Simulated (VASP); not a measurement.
# Si32Cl (a cell with a defect) in VASP: settings compared, part 2 of 3

VASP 6.6.1. Earlier steps stand in the parts before.

**4. Single point, LDA**

Input file INCAR:

```
SYSTEM = Si32Cl
ALGO = Normal ; EDIFF = 1E-6
ENCUT = 400 ; GGA_COMPAT = .FALSE.
ISIF = 2 ; ISMEAR = -1
LASPH = .TRUE. ; LCHARG = .FALSE.
LREAL = Auto ; LWAVE = .FALSE.
NBANDS = 90 ; NELECT = 136.0
NELM = 120 ; PREC = Accurate
SIGMA = 0.01
```

Input file KPOINTS:

```
Automatic mesh
0
Gamma
  1 1 1
  0.25 0.25 0.25
```

Input file POSCAR:

```
Si32Cl
1.0
   -5.4697269702      5.4697269702      5.4697269702
    5.4697269702     -5.4697269702      5.4697269702
    5.4697269702      5.4697269702     -5.4697269702
Si Cl
32 1
Direct
   -0.0019731326     -0.0006861307      0.2473714748
    0.0028786105      0.2487542067      0.0033710212
    0.0028312554      0.5018271790      0.7494421941
   -0.0020594636      0.7461326212      0.5005863034
    0.2469578635     -0.0003762139     -0.0017014961
    0.2507857427      0.2526257318      0.7536610518
    0.2474066422      0.4970357029      0.5005238307
    0.2400601649      0.7389906842      0.2402952209
    0.5003212836     -0.0007826037      0.7605509589
    0.5002470176      0.2591304912      0.5006506525
    0.5005173937      0.4968820769      0.2470758826
    0.5003249017      0.7462937973     -0.0017672652
    0.7598909438     -0.0008195142      0.5005223571
    0.7537274766      0.2528973256      0.2515493452
    0.7490587772      0.5017211284      0.0025042775
    0.7537522132      0.7502872575      0.7538918019
    0.0079193827     -0.0007556790      0.5004191709
    0.0004541169      0.2493777056      0.2508527879
   -0.0081004146      0.4911988974     -0.0078900351
    0.0004681497      0.7495223992      0.7506415627
    0.2428855981     -0.0007784904      0.2431658894
    0.2503046320      0.2496035626      0.0005624943
    0.2505102560      0.4995939560      0.7505226815
    0.2427931474      0.7417256744      0.5005419037
    0.5003031299     -0.0003696605      0.0087555332
    0.4997721785      0.2565694402      0.7579352026
    0.5006344981      0.5074115907      0.5004783733
    0.5001647794      0.7416219845      0.2428791441
    0.7581412366     -0.0004761573      0.7584214387
    0.7578035423      0.2567921329      0.5005285346
    0.7505840956      0.4994898883      0.2503802019
    0.7503296645      0.7495667324      0.0004833832
    0.5003948936     -0.0010594673      0.5007073417
```

Potentials or basis: VASP PAW LDA potentials, release 64 (Si, Cl).

Run with:

```console
$ cat potpaw_LDA.64/Si/POTCAR potpaw_LDA.64/Cl/POTCAR > POTCAR
$ mpirun -np 1 vasp_std > vasp.out
```

OUTCAR:

```text
SYSTEM = Si32Cl
   EDIFF = 1E-6
   ENCUT = 400
   ISIF = 2
   ISMEAR = -1
   LASPH = .TRUE.
   LREAL = Auto
   NELECT = 136.0
   NELM = 120
   PREC = Accurate

 ion  position               nearest neighbor table
   1  0.998  0.999  0.247-  21 2.33  18 2.35  32 2.35  17 2.37
   2  0.003  0.249  0.003-  29 2.33  18 2.35  22 2.35  19 2.37
   3  0.003  0.502  0.749-  30 2.33  23 2.35  20 2.35  19 2.37
   4  0.998  0.746  0.501-  24 2.33  31 2.35  20 2.35  17 2.37
   5  0.247  1.000  0.998-  21 2.33  20 2.35  22 2.35  25 2.37
   6  0.251  0.253  0.754-  26 2.33  22 2.35  23 2.35  17 2.37
   7  0.247  0.497  0.501-  24 2.33  18 2.35  23 2.35  27 2.37
[... 346 lines left out ...]
  Total        7.5135101      7.5203131      7.5220340      0.0139233      0.0127119     -0.0302288
  in kB       18.3906263     18.4072778     18.4114901      0.0340797      0.0311146     -0.0739902
  external PRESSURE =      18.4031314 kB  Pullay stress =       0.0000000 kB

 VOLUME and BASIS-vectors are now :
 -----------------------------------------------------------------------------
  energy-cutoff  :      400.00
  volume of cell :      654.57
      direct lattice vectors                 reciprocal lattice vectors
    -5.469726970  5.469726970  5.469726970     0.000000000  0.091412241  0.091412241
     5.469726970 -5.469726970  5.469726970     0.091412241  0.000000000  0.091412241
     5.469726970  5.469726970 -5.469726970     0.091412241  0.091412241  0.000000000

 POSITION                                       TOTAL-FORCE (eV/Angst)
 -----------------------------------------------------------------------------------
      1.36009      1.34601      9.57185        -0.010854     -0.011506      0.012062
      1.36331     -1.32643      1.35792        -0.017608     -0.005838     -0.009005
      6.82862      1.36987     -1.33890        -0.006799     -0.010939     -0.004355
      1.36075      4.11539      6.80153        -0.012952      0.011319      0.000391
      9.57730      1.34354      1.35804         0.007246      0.001448     -0.009499
      4.13238      4.11226     -1.36880         0.003292      0.012613      0.013690
[... 25 lines left out ...]
     -0.00153      0.00682      8.20138         0.004355      0.006675     -0.012479
      5.46564      0.01182      5.46222         0.006996     -0.015703      0.001308
 -----------------------------------------------------------------------------------
    total drift:                               -0.005990      0.011310     -0.005339

  FREE ENERGIE OF THE ION-ELECTRON SYSTEM (eV)
  ---------------------------------------------------
  free  energy   TOTEN  =      -182.0983142826 eV

  energy  without entropy=     -182.0983142826  energy(sigma->0) =     -182.09831428
```

OSZICAR:

```text
N       E                     dE             d eps       ncg     rms          rms(c)
DAV:   1     0.325921601773E+03    0.32592E+03   -0.45020E+04   180   0.102E+03
DAV:   2    -0.146761588945E+03   -0.47268E+03   -0.44988E+03   222   0.173E+02
DAV:   3    -0.185547489710E+03   -0.38786E+02   -0.37598E+02   224   0.435E+01
DAV:   4    -0.186794527516E+03   -0.12470E+01   -0.12343E+01   208   0.903E+00
DAV:   5    -0.186838022642E+03   -0.43495E-01   -0.43434E-01   216   0.159E+00    0.241E+01
DAV:   6    -0.183502572066E+03    0.33355E+01   -0.20705E+00   200   0.309E+00    0.144E+01
DAV:   7    -0.182097620393E+03    0.14050E+01   -0.37890E+00   200   0.409E+00    0.120E+00
DAV:   8    -0.182099502461E+03   -0.18821E-02   -0.25622E-01   200   0.143E+00    0.126E+00
DAV:   9    -0.182101948776E+03   -0.24463E-02   -0.24301E-02   224   0.394E-01    0.457E-01
DAV:  10    -0.182098492770E+03    0.34560E-02   -0.14122E-02   200   0.280E-01    0.276E-01
DAV:  11    -0.182098315388E+03    0.17738E-03   -0.11443E-03   216   0.103E-01    0.255E-01
DAV:  12    -0.182098271686E+03    0.43701E-04   -0.49544E-04   200   0.428E-02    0.127E-01
DAV:  13    -0.182098574335E+03   -0.30265E-03   -0.76889E-04   264   0.724E-02    0.291E-01
DAV:  14    -0.182098376355E+03    0.19798E-03   -0.22432E-04   248   0.422E-02    0.175E-01
DAV:  15    -0.182098307171E+03    0.69184E-04   -0.40164E-04   208   0.403E-02    0.408E-02
DAV:  16    -0.182098314893E+03   -0.77213E-05   -0.52634E-05   184   0.165E-02    0.205E-02
DAV:  17    -0.182098314283E+03    0.60997E-06   -0.15115E-06   144   0.331E-03
   1 F= -.18209831E+03 E0= -.18209831E+03  d E =-.123678E-12
```

stdout:

```text
POSCAR found type information on POSCAR SiCl
 POSCAR found :  2 types and      33 ions
 scaLAPACK will be used
 LDA part: xc-table for (Slater(with rela. corr.)+CA(PZ))
 , standard interpolation
 POSCAR, INCAR and KPOINTS ok, starting setup
 FFT: planning ... GRIDC
 FFT: planning ... GRID_SOFT
 FFT: planning ... GRID
 WAVECAR not read
 entering main loop
 the old and the new charge density differ
 old charge density:   135.00000 new  136.00000
    0.241E+01
```

It took 3.5 min on 1 thread of Intel Xeon 8259CL, shared host; peak memory 0.44 GiB.

What came out:

```
Free energy   : -182.0983 eV
Largest force : 0.060 eV/Å
```

Forces on the atoms (eV/Å):
```
Si  -0.011 -0.012  0.012
Si  -0.018 -0.006 -0.009
Si  -0.007 -0.011 -0.004
Si  -0.013  0.011  0.000
Si   0.007  0.001 -0.009
Si   0.003  0.013  0.014
Si   0.016 -0.013 -0.016
Si   0.040  0.031  0.033
Si  -0.021 -0.031  0.030
Si  -0.033  0.029 -0.022
Si   0.002 -0.008  0.011
Si  -0.008  0.013 -0.006
Si   0.025 -0.025 -0.021
Si   0.004  0.016 -0.002
Si   0.005 -0.005 -0.013
Si   0.009 -0.002  0.016
Si   0.010 -0.003 -0.006
Si  -0.001 -0.002  0.003
Si   0.010  0.020  0.015
Si  -0.003  0.002 -0.004
Si  -0.001  0.026  0.002
Si  -0.003  0.004 -0.010
Si  -0.004  0.003 -0.003
Si   0.004 -0.008  0.033
Si  -0.015 -0.013  0.012
Si  -0.036  0.009  0.010
Si  -0.017  0.013 -0.021
Si   0.033  0.001  0.004
Si   0.000 -0.036 -0.003
Si   0.005 -0.005 -0.029
Si   0.004 -0.003 -0.005
Si   0.004  0.007 -0.012
Cl   0.007 -0.016  0.001
```

Levels at points of the mesh, in eV from the Fermi level:
| k point | band 65 | band 66 | band 67 | band 68 | band 69 | band 70 | band 71 | band 72 |
| --- | --- | --- | --- | --- | --- | --- | --- | --- |
| (0.25, 0.25, 0.25) | -0.67 | -0.31 | -0.30 | -0.30 | 1.34 | 1.34 | 1.34 | 1.44 |

Caveat: the k points lie up to 0.81 Å⁻¹ apart, too coarse for converged energies, forces and pressures; the cell carries a net charge on a neutralising background, which shifts energy and pressure; the cell is charged against a uniform background, so pressure and absolute levels hang on convention.

**5. Single point, PBE**

Input file INCAR:

```
SYSTEM = Si32Cl
ALGO     = Normal         ! electronic algorithm
EDIFF    = 1E-6           ! SCF threshold, eV
ENCUT    = 400            ! plane-wave cutoff, eV
GGA      = PE             ! functional
GGA_COMPAT= .FALSE.      
ISIF     = 2              ! what is computed and relaxed
ISMEAR   = -1             ! smearing method
LASPH    = .TRUE.         ! aspherical terms in the spheres
LCHARG   = .TRUE.         ! write CHGCAR
LELF     = .TRUE.         ! ELF
LREAL    = Auto         
LVHAR    = .TRUE.       
LWAVE    = .FALSE.        ! write WAVECAR
NBANDS   = 90             ! bands
NELECT   = 136.0        
NELM     = 120            ! most SCF steps
PREC     = Accurate       ! precision mode
SIGMA    = 0.01           ! smearing width, eV
```

KPOINTS is that of step 4.

POSCAR is that of step 4.

Potentials or basis: VASP PAW PBE potentials, release 64 (Si, Cl).

Run with:

```console
$ cat potpaw_PBE.64/Si/POTCAR potpaw_PBE.64/Cl/POTCAR > POTCAR
$ mpirun -np 1 vasp_std > vasp.out
```

OUTCAR:

```text
SYSTEM = Si32Cl
   EDIFF = 1E-6
   ENCUT = 400
   GGA = PE
   ISIF = 2
   ISMEAR = -1
   LASPH = .TRUE.
   LREAL = Auto
   NELECT = 136.0
   NELM = 120
   PREC = Accurate

 ion  position               nearest neighbor table
   1  0.998  0.999  0.247-  21 2.33  18 2.35  32 2.35  17 2.37
   2  0.003  0.249  0.003-  29 2.33  18 2.35  22 2.35  19 2.37
   3  0.003  0.502  0.749-  30 2.33  23 2.35  20 2.35  19 2.37
   4  0.998  0.746  0.501-  24 2.33  31 2.35  20 2.35  17 2.37
   5  0.247  1.000  0.998-  21 2.33  20 2.35  22 2.35  25 2.37
   6  0.251  0.253  0.754-  26 2.33  22 2.35  23 2.35  17 2.37
   7  0.247  0.497  0.501-  24 2.33  18 2.35  23 2.35  27 2.37
   8  0.240  0.739  0.240-  19 2.35  21 2.45  28 2.45  24 2.45  33 2.47
   9  0.500  0.999  0.761-  25 2.35  24 2.45  26 2.45  29 2.45  33 2.46
  10  0.500  0.259  0.501-  27 2.35  21 2.45  26 2.45  30 2.45  33 2.47
  11  0.501  0.497  0.247-  28 2.33  22 2.35  31 2.35  27 2.37
  12  0.500  0.746  0.998-  28 2.33  23 2.35  32 2.35  25 2.37
  13  0.760  0.999  0.501-  17 2.35  30 2.45  28 2.45  29 2.45  33 2.46
  14  0.754  0.253  0.252-  30 2.33  31 2.35  18 2.35  25 2.37
  15  0.749  0.502  0.003-  26 2.33  32 2.35  31 2.35  19 2.37
  16  0.754  0.750  0.754-  29 2.33  32 2.35  20 2.35  27 2.37
  17  0.008  0.999  0.500-  13 2.35   1 2.37   4 2.37   6 2.37
[... 250 lines left out ...]
      3      -5.2665      2.00000
      4      -5.2663      2.00000
      5      -4.6706      2.00000
      6      -3.7150      2.00000
[... 72 lines left out ...]
     79       7.5884      0.00000
     80       7.6931      0.00000
 [bands above 80 left out]

------------------------ aborting loop because EDIFF is reached ----------------------------------------

  FORCE on cell =-STRESS in cart. coord.  units (eV):
  Direction    XX          YY          ZZ          XY          YZ          ZX
  --------------------------------------------------------------------------------------
  -------------------------------------------------------------------------------------
  Total       21.6752548     21.6819845     21.6841020      0.0152760      0.0139305     -0.0322042
  in kB       53.0539663     53.0704385     53.0756214      0.0373906      0.0340974     -0.0788255
  external PRESSURE =      53.0666754 kB  Pullay stress =       0.0000000 kB

 VOLUME and BASIS-vectors are now :
 -----------------------------------------------------------------------------
  energy-cutoff  :      400.00
  volume of cell :      654.57
      direct lattice vectors                 reciprocal lattice vectors
    -5.469726970  5.469726970  5.469726970     0.000000000  0.091412241  0.091412241
     5.469726970 -5.469726970  5.469726970     0.091412241  0.000000000  0.091412241
     5.469726970  5.469726970 -5.469726970     0.091412241  0.091412241  0.000000000

 POSITION                                       TOTAL-FORCE (eV/Angst)
 -----------------------------------------------------------------------------------
      1.36009      1.34601      9.57185        -0.001157     -0.007439      0.002233
      1.36331     -1.32643      1.35792        -0.007733     -0.010207      0.000776
      6.82862      1.36987     -1.33890         0.003062     -0.001065     -0.008715
      1.36075      4.11539      6.80153        -0.003174      0.001672      0.004808
      9.57730      1.34354      1.35804        -0.002562      0.005803      0.000315
      4.13238      4.11226     -1.36880        -0.000830      0.002601      0.003726
[... 25 lines left out ...]
     -0.00153      0.00682      8.20138         0.004759      0.006708     -0.012818
      5.46564      0.01182      5.46222         0.007459     -0.016761      0.001648
 -----------------------------------------------------------------------------------
    total drift:                               -0.005837      0.010982     -0.005172

  FREE ENERGIE OF THE ION-ELECTRON SYSTEM (eV)
  ---------------------------------------------------
  free  energy   TOTEN  =      -164.0287034896 eV

  energy  without entropy=     -164.0287034896  energy(sigma->0) =     -164.02870349
```

Run time: 3.8 min. Hardware: 1 thread of Intel Xeon 8259CL, shared host; peak memory 0.54 GiB.

Results:

```yaml
Free_energy: -164.0287 eV
Largest_force: 0.035 eV/Å
```

Forces in eV/Å, atoms in the order of the input:
```
Si  -0.001 -0.007  0.002
Si  -0.008 -0.010  0.001
Si   0.003 -0.001 -0.009
Si  -0.003  0.002  0.005
Si  -0.003  0.006  0.000
Si  -0.001  0.003  0.004
Si   0.006 -0.003 -0.012
Si  -0.003 -0.012 -0.010
Si   0.022  0.013 -0.014
Si   0.011 -0.015  0.022
Si   0.006  0.002  0.002
Si  -0.004  0.003  0.004
Si  -0.019  0.019  0.023
Si  -0.006  0.006 -0.006
Si   0.001  0.005 -0.004
Si  -0.001 -0.006  0.006
Si   0.005  0.002 -0.001
Si  -0.001 -0.002  0.003
Si   0.005  0.015  0.010
Si  -0.003  0.002 -0.004
Si  -0.002  0.010  0.003
Si  -0.003  0.004 -0.011
Si  -0.004  0.003 -0.003
Si   0.004 -0.008  0.017
Si  -0.010 -0.008  0.007
Si  -0.021  0.009  0.010
Si  -0.012  0.008 -0.016
Si   0.017  0.001  0.003
Si   0.000 -0.020 -0.003
Si   0.005 -0.005 -0.013
Si   0.004 -0.003 -0.005
Si   0.005  0.007 -0.013
Cl   0.007 -0.017  0.002
```

Levels at points of the mesh, in eV from the Fermi level:
| k point | band 64 | band 65 | band 66 | band 67 | band 68 | band 69 | band 70 | band 71 | band 72 | band 73 |
| --- | --- | --- | --- | --- | --- | --- | --- | --- | --- | --- |
| (0.25, 0.25, 0.25) | -0.71 | -0.71 | -0.32 | -0.32 | -0.32 | 1.41 | 1.41 | 1.41 | 1.51 | 1.51 |

Caveat: the k points lie up to 0.81 Å⁻¹ apart, too coarse for converged energies, forces and pressures; the cell carries a net charge on a neutralising background, which shifts energy and pressure; the cell is charged against a uniform background, so pressure and absolute levels hang on convention.

(Part 2 of 3 ends here.)
